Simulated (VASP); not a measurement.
# GaMo3 (Pm-3n) in VASP: single point with r2SCAN

Aim: the single point of GaMo3 with r2SCAN.

All numbers are computed with VASP 6.6.1; they aren't measurements. Logs are shortened: lines on timing, memory, paths and dates and some standing lists are left out, and cuts for length are marked.

## (1) The cell of the first run

It takes space group Pm-3n (No. 223, cubic). Conventional cell: a = 4.985 Å, b = 4.985 Å, c = 4.985 Å, α = 90.00°, β = 90.00°, γ = 90.00°. Ga (site symmetry m-3) has 12 Mo at 2.79 Å within 3.7 Å. Within 3.3 Å of Mo (site symmetry -4m2) lie 10 Mo at 2.49 to 3.05 Å and 4 Ga at 2.79 Å.

## (2) Single point, r2SCAN

The input, POSCAR:

```
GaMo3
1.0
    4.9852399300      0.0000000000      0.0000000000
    0.0000000000      4.9852399300      0.0000000000
    0.0000000000      0.0000000000      4.9852399300
Ga Mo
2 6
Direct
    0.0000000000      0.0000000000      0.0000000000
    0.5000000000      0.5000000000      0.5000000000
    0.2500000000      0.0000000000      0.5000000000
    0.5000000000      0.7500000000      0.0000000000
    0.7500000000      0.0000000000      0.5000000000
    0.5000000000      0.2500000000      0.0000000000
    0.0000000000      0.5000000000      0.7500000000
    0.0000000000      0.5000000000      0.2500000000
```

The input, INCAR.step1:

```
SYSTEM = GaMo3
ALGO = Normal ; EDIFF = 1E-4
ENCUT = 520 ; GGA = PE
ISMEAR = 1 ; LASPH = .True.
LCHARG = .False. ; LREAL = .False.
LWAVE = .True. ; NBANDS = 65
NELM = 60 ; PREC = Accurate
SIGMA = 0.1925
```

The input, INCAR.step2:

```
SYSTEM = GaMo3
ALGO = Normal ; EDIFF = 1E-7
ENCUT = 520 ; ISIF = 2
ISMEAR = 1 ; ISTART = 1
LASPH = .True. ; LCHARG = .False.
LMIXTAU = .True. ; LREAL = .False.
LWAVE = .False. ; METAGGA = R2SCAN
NBANDS = 65 ; NELM = 60
PREC = Accurate ; SIGMA = 0.1925
```

The input, KPOINTS:

```
k-points
0
Gamma
  4 4 4
  0 0 0
```

Potentials or basis: VASP PAW PBE potentials, release 64 (Ga_d, Mo_sv).

Launch:

```
cat potpaw_PBE.64/Ga_d/POTCAR potpaw_PBE.64/Mo_sv/POTCAR > POTCAR
cp INCAR.step1 INCAR
mpirun -np 1 vasp_std > vasp.out
cp INCAR.step2 INCAR
mpirun -np 1 vasp_std > vasp.out
```

OUTCAR:

```text
SYSTEM = GaMo3
   EDIFF = 1E-7
   ENCUT = 520
   ISIF = 2
   ISMEAR = 1
   ISTART = 1
   LASPH = .True.
   LREAL = .False.
   METAGGA = R2SCAN
   NELM = 60
   PREC = Accurate

 ion  position               nearest neighbor table
   1  0.000  0.000  0.000-   3 2.79   4 2.79   5 2.79   6 2.79   7 2.79   8 2.79   3 2.79   5 2.79
                             7 2.79   8 2.79   4 2.79   6 2.79
   2  0.500  0.500  0.500-   3 2.79   4 2.79   5 2.79   6 2.79   7 2.79   8 2.79   4 2.79   6 2.79
                             3 2.79   5 2.79   7 2.79   8 2.79
   3  0.250  0.000  0.500-   5 2.49   5 2.49   1 2.79   1 2.79   2 2.79   2 2.79   8 3.05   4 3.05
                             4 3.05   6 3.05   6 3.05   7 3.05   8 3.05   7 3.05
   4  0.500  0.750  0.000-   6 2.49   6 2.49   1 2.79   2 2.79   2 2.79   1 2.79   8 3.05   5 3.05
                             3 3.05   5 3.05   3 3.05   7 3.05   7 3.05   8 3.05
   5  0.750  0.000  0.500-   3 2.49   3 2.49   1 2.79   1 2.79   2 2.79   2 2.79   8 3.05   4 3.05
                             4 3.05   6 3.05   6 3.05   7 3.05   8 3.05   7 3.05
   6  0.500  0.250  0.000-   4 2.49   4 2.49   1 2.79   2 2.79   2 2.79   1 2.79   8 3.05   3 3.05
                             3 3.05   5 3.05   5 3.05   7 3.05   7 3.05   8 3.05
   7  0.000  0.500  0.750-   8 2.49   8 2.49   1 2.79   2 2.79   1 2.79   2 2.79   3 3.05   4 3.05
                             5 3.05   3 3.05   5 3.05   6 3.05   4 3.05   6 3.05
   8  0.000  0.500  0.250-   7 2.49   7 2.49   1 2.79   2 2.79   1 2.79   2 2.79   3 3.05   4 3.05
                             5 3.05   3 3.05   5 3.05   6 3.05   4 3.05   6 3.05

  LATTYP: Found a simple cubic cell.
 ALAT       =     4.9852399300

  Lattice vectors:

 A1 = (   4.9852399300,   0.0000000000,   0.0000000000)
 A2 = (   0.0000000000,   4.9852399300,   0.0000000000)
 A3 = (   0.0000000000,   0.0000000000,   4.9852399300)

Analysis of symmetry for initial positions (statically):
=====================================================================
 Subroutine PRICEL returns:
 Original cell was already a primitive cell.

 Routine SETGRP: Setting up the symmetry group for a
 simple cubic supercell.

 Subroutine GETGRP returns: Found 48 space group operations
 (whereof 24 operations were pure point group operations)
 out of a pool of 48 trial point group operations.

The static configuration has the point symmetry T_h .
 The point group associated with its full space group is O_h .

Analysis of symmetry for dynamics (positions and initial velocities):
=====================================================================
 Subroutine PRICEL returns:
 Original cell was already a primitive cell.

 Routine SETGRP: Setting up the symmetry group for a
 simple cubic supercell.

 Subroutine GETGRP returns: Found 48 space group operations
[... 113 lines left out ...]
   NUPDOWN=      -1.0000    fix difference up-down
   EMIN   =  10.00;   EMAX   =-10.00  energy-range for DOS
   EFERMI =   0.00;   METHOD = LEGACY
   ISMEAR =     1;   SIGMA  =   0.19  broadening in eV -4-tet -1-fermi 0-gaus
   EFERMI_NEDOS =   21; number of points for ismear=-14 and -15
   IALGO  =     38    algorithm
   IMIX   =      4    mixing-type and parameters
     AMIX     =   0.40;   BMIX     =  1.00
     AMIX_MAG =   1.60;   BMIX_MAG =  1.00
  volume/ion in A,a.u.               =      15.49       104.51
  Fermi-wavevector in a.u.,A,eV,Ry     =   1.573450  2.973390 33.684562  2.475745
  Thomas-Fermi vector in A             =   2.674733
   LORBIT       =      0    0 simple, 1 ext, 2 COOP (PROOUT), +10 PAW based schemes
   METAGGA = R2SCAN    functional components
   LHFCALC =     F    Hartree Fock is set to
   AEXX    =    0.0000 exact exchange contribution
   IVDW    =     0    specifies the selected vdW correction
   LEPSILON=     F    determine dielectric tensor
   LRPA    =     F    only Hartree local field effects (RPA)
 non-spin polarized calculation
 Methfessel and Paxton  Order N= 1 SIGMA  =   0.19
  energy-cutoff  :      520.00
  volume of cell :      123.90
 maximum number of plane-waves:      3362
 NGX is ok and might be reduce to    40
   NGX = 19   NGY = 19   NGZ = 19

 number of electron     110.0000010 magnetization

 Free energy of the ion-electron system (eV)
  ---------------------------------------------------
  ext. energy  EPLUGINS =         0.00000000
  ---------------------------------------------------
  free energy    TOTEN  =      -180.68968819 eV

  energy without entropy =     -180.69449451  energy(sigma->0) =     -180.69129029

 E-fermi :  11.0975     XC(G=0): -14.3685

 val. band max:       11.0582771610   @ k =   0.5000   0.5000   0.0000
 cond. band min:      11.1160113625   @ k =   0.5000   0.5000   0.0000
 fundamental gap:      0.0577342014
 Fermi energy:        11.0974867216

 k-point     1 :       0.0000    0.0000    0.0000
  band No.  band energies     occupation
      1     -51.9417      2.00000
      2     -51.8417      2.00000
      3     -51.8417      2.00000
      4     -51.5460      2.00000
      5     -51.5460      2.00000
      6     -51.5460      2.00000
[... 669 lines left out ...]
     64      12.6615     -0.00000
     65      13.8990     -0.00000

------------------------ aborting loop because EDIFF is reached ----------------------------------------

  FORCE on cell =-STRESS in cart. coord.  units (eV):
  Direction    XX          YY          ZZ          XY          YZ          ZX
  --------------------------------------------------------------------------------------
  -------------------------------------------------------------------------------------
  Total       -3.6701118     -3.6701118     -3.6701118     -0.0000000      0.0000000     -0.0000000
  in kB      -47.4604316    -47.4604316    -47.4604316     -0.0000000      0.0000000     -0.0000000
  external PRESSURE =     -47.4604316 kB  Pullay stress =       0.0000000 kB

 VOLUME and BASIS-vectors are now :
 -----------------------------------------------------------------------------
  energy-cutoff  :      520.00
  volume of cell :      123.90
      direct lattice vectors                 reciprocal lattice vectors
     4.985239930  0.000000000  0.000000000     0.200592151  0.000000000  0.000000000
     0.000000000  4.985239930  0.000000000     0.000000000  0.200592151  0.000000000
     0.000000000  0.000000000  4.985239930     0.000000000  0.000000000  0.200592151

 POSITION                                       TOTAL-FORCE (eV/Angst)
 -----------------------------------------------------------------------------------
      0.00000      0.00000      0.00000         0.000000      0.000000      0.000000
      2.49262      2.49262      2.49262         0.000000      0.000000      0.000000
      1.24631      0.00000      2.49262         0.000000     -0.000000      0.000000
      2.49262      3.73893      0.00000        -0.000000      0.000000     -0.000000
      3.73893      0.00000      2.49262        -0.000000     -0.000000      0.000000
      2.49262      1.24631      0.00000        -0.000000     -0.000000      0.000000
      0.00000      2.49262      3.73893         0.000000      0.000000      0.000000
      0.00000      2.49262      1.24631         0.000000      0.000000     -0.000000
 -----------------------------------------------------------------------------------
    total drift:                               -0.000000     -0.000000      0.000000

  FREE ENERGIE OF THE ION-ELECTRON SYSTEM (eV)
  ---------------------------------------------------
  free  energy   TOTEN  =      -180.6896881865 eV

  energy  without entropy=     -180.6944945116  energy(sigma->0) =     -180.69129029
```

OSZICAR.step1:

```text
N       E                     dE             d eps       ncg     rms          rms(c)
DAV:   1     0.172730294117E+04    0.17273E+04   -0.59509E+04  1580   0.249E+03
DAV:   2     0.126829922187E+03   -0.16005E+04   -0.15551E+04  1388   0.774E+02
DAV:   3    -0.629923745637E+02   -0.18982E+03   -0.17879E+03  1488   0.225E+02
DAV:   4    -0.761329350357E+02   -0.13141E+02   -0.12665E+02  1691   0.523E+01
DAV:   5    -0.765882135872E+02   -0.45528E+00   -0.44870E+00  1750   0.956E+00    0.353E+01
DAV:   6    -0.729235700563E+02    0.36646E+01   -0.11316E+01  1442   0.152E+01    0.884E+00
DAV:   7    -0.726066466733E+02    0.31692E+00   -0.14259E+00  1752   0.552E+00    0.224E+00
DAV:   8    -0.725636833496E+02    0.42963E-01   -0.12665E-01  1683   0.189E+00    0.443E-01
DAV:   9    -0.725624551654E+02    0.12282E-02   -0.14440E-02  1703   0.780E-01    0.284E-01
DAV:  10    -0.725625160987E+02   -0.60933E-04   -0.13567E-03  1669   0.258E-01    0.929E-02
DAV:  11    -0.725625210276E+02   -0.49289E-05   -0.10171E-04   942   0.746E-02
   1 F= -.72562521E+02 E0= -.72563089E+02  d E =0.170406E-02
```

It took 4.3 min on 1 thread of Intel Xeon Platinum 8488C (Sapphire Rapids), shared host; peak memory 0.28 GiB.

What came out:

| Quantity | Value |
| --- | --- |
| Free energy | -180.6897 eV |
| Pressure | -4.7 GPa |
| Band gap on the k mesh | zero (bands 55 and 56 overlap by 2.40 eV) |

Levels at points of the mesh, in eV from the Fermi level:
```tsv
k point	band 52	band 53	band 54	band 55	band 56	band 57
(0.00, 0.00, 0.00)	-1.64	-1.21	-1.21	1.52	1.52	1.52
(0.50, 0.00, 0.00)	-1.90	-1.40	-1.40	0.55	0.55	1.32
(0.50, 0.50, 0.00)	-0.89	-0.45	-0.44	-0.44	-0.22	-0.04
(0.50, 0.50, 0.50)	-1.03	-0.88	-0.88	-0.88	-0.88	-0.88
```

Caveat: the cell stands under tension; the PAW data sets were made with another functional, which shifts forces and pressure a little.

The gap in the log of VASP goes by the Fermi energy; the results here count the filled bands.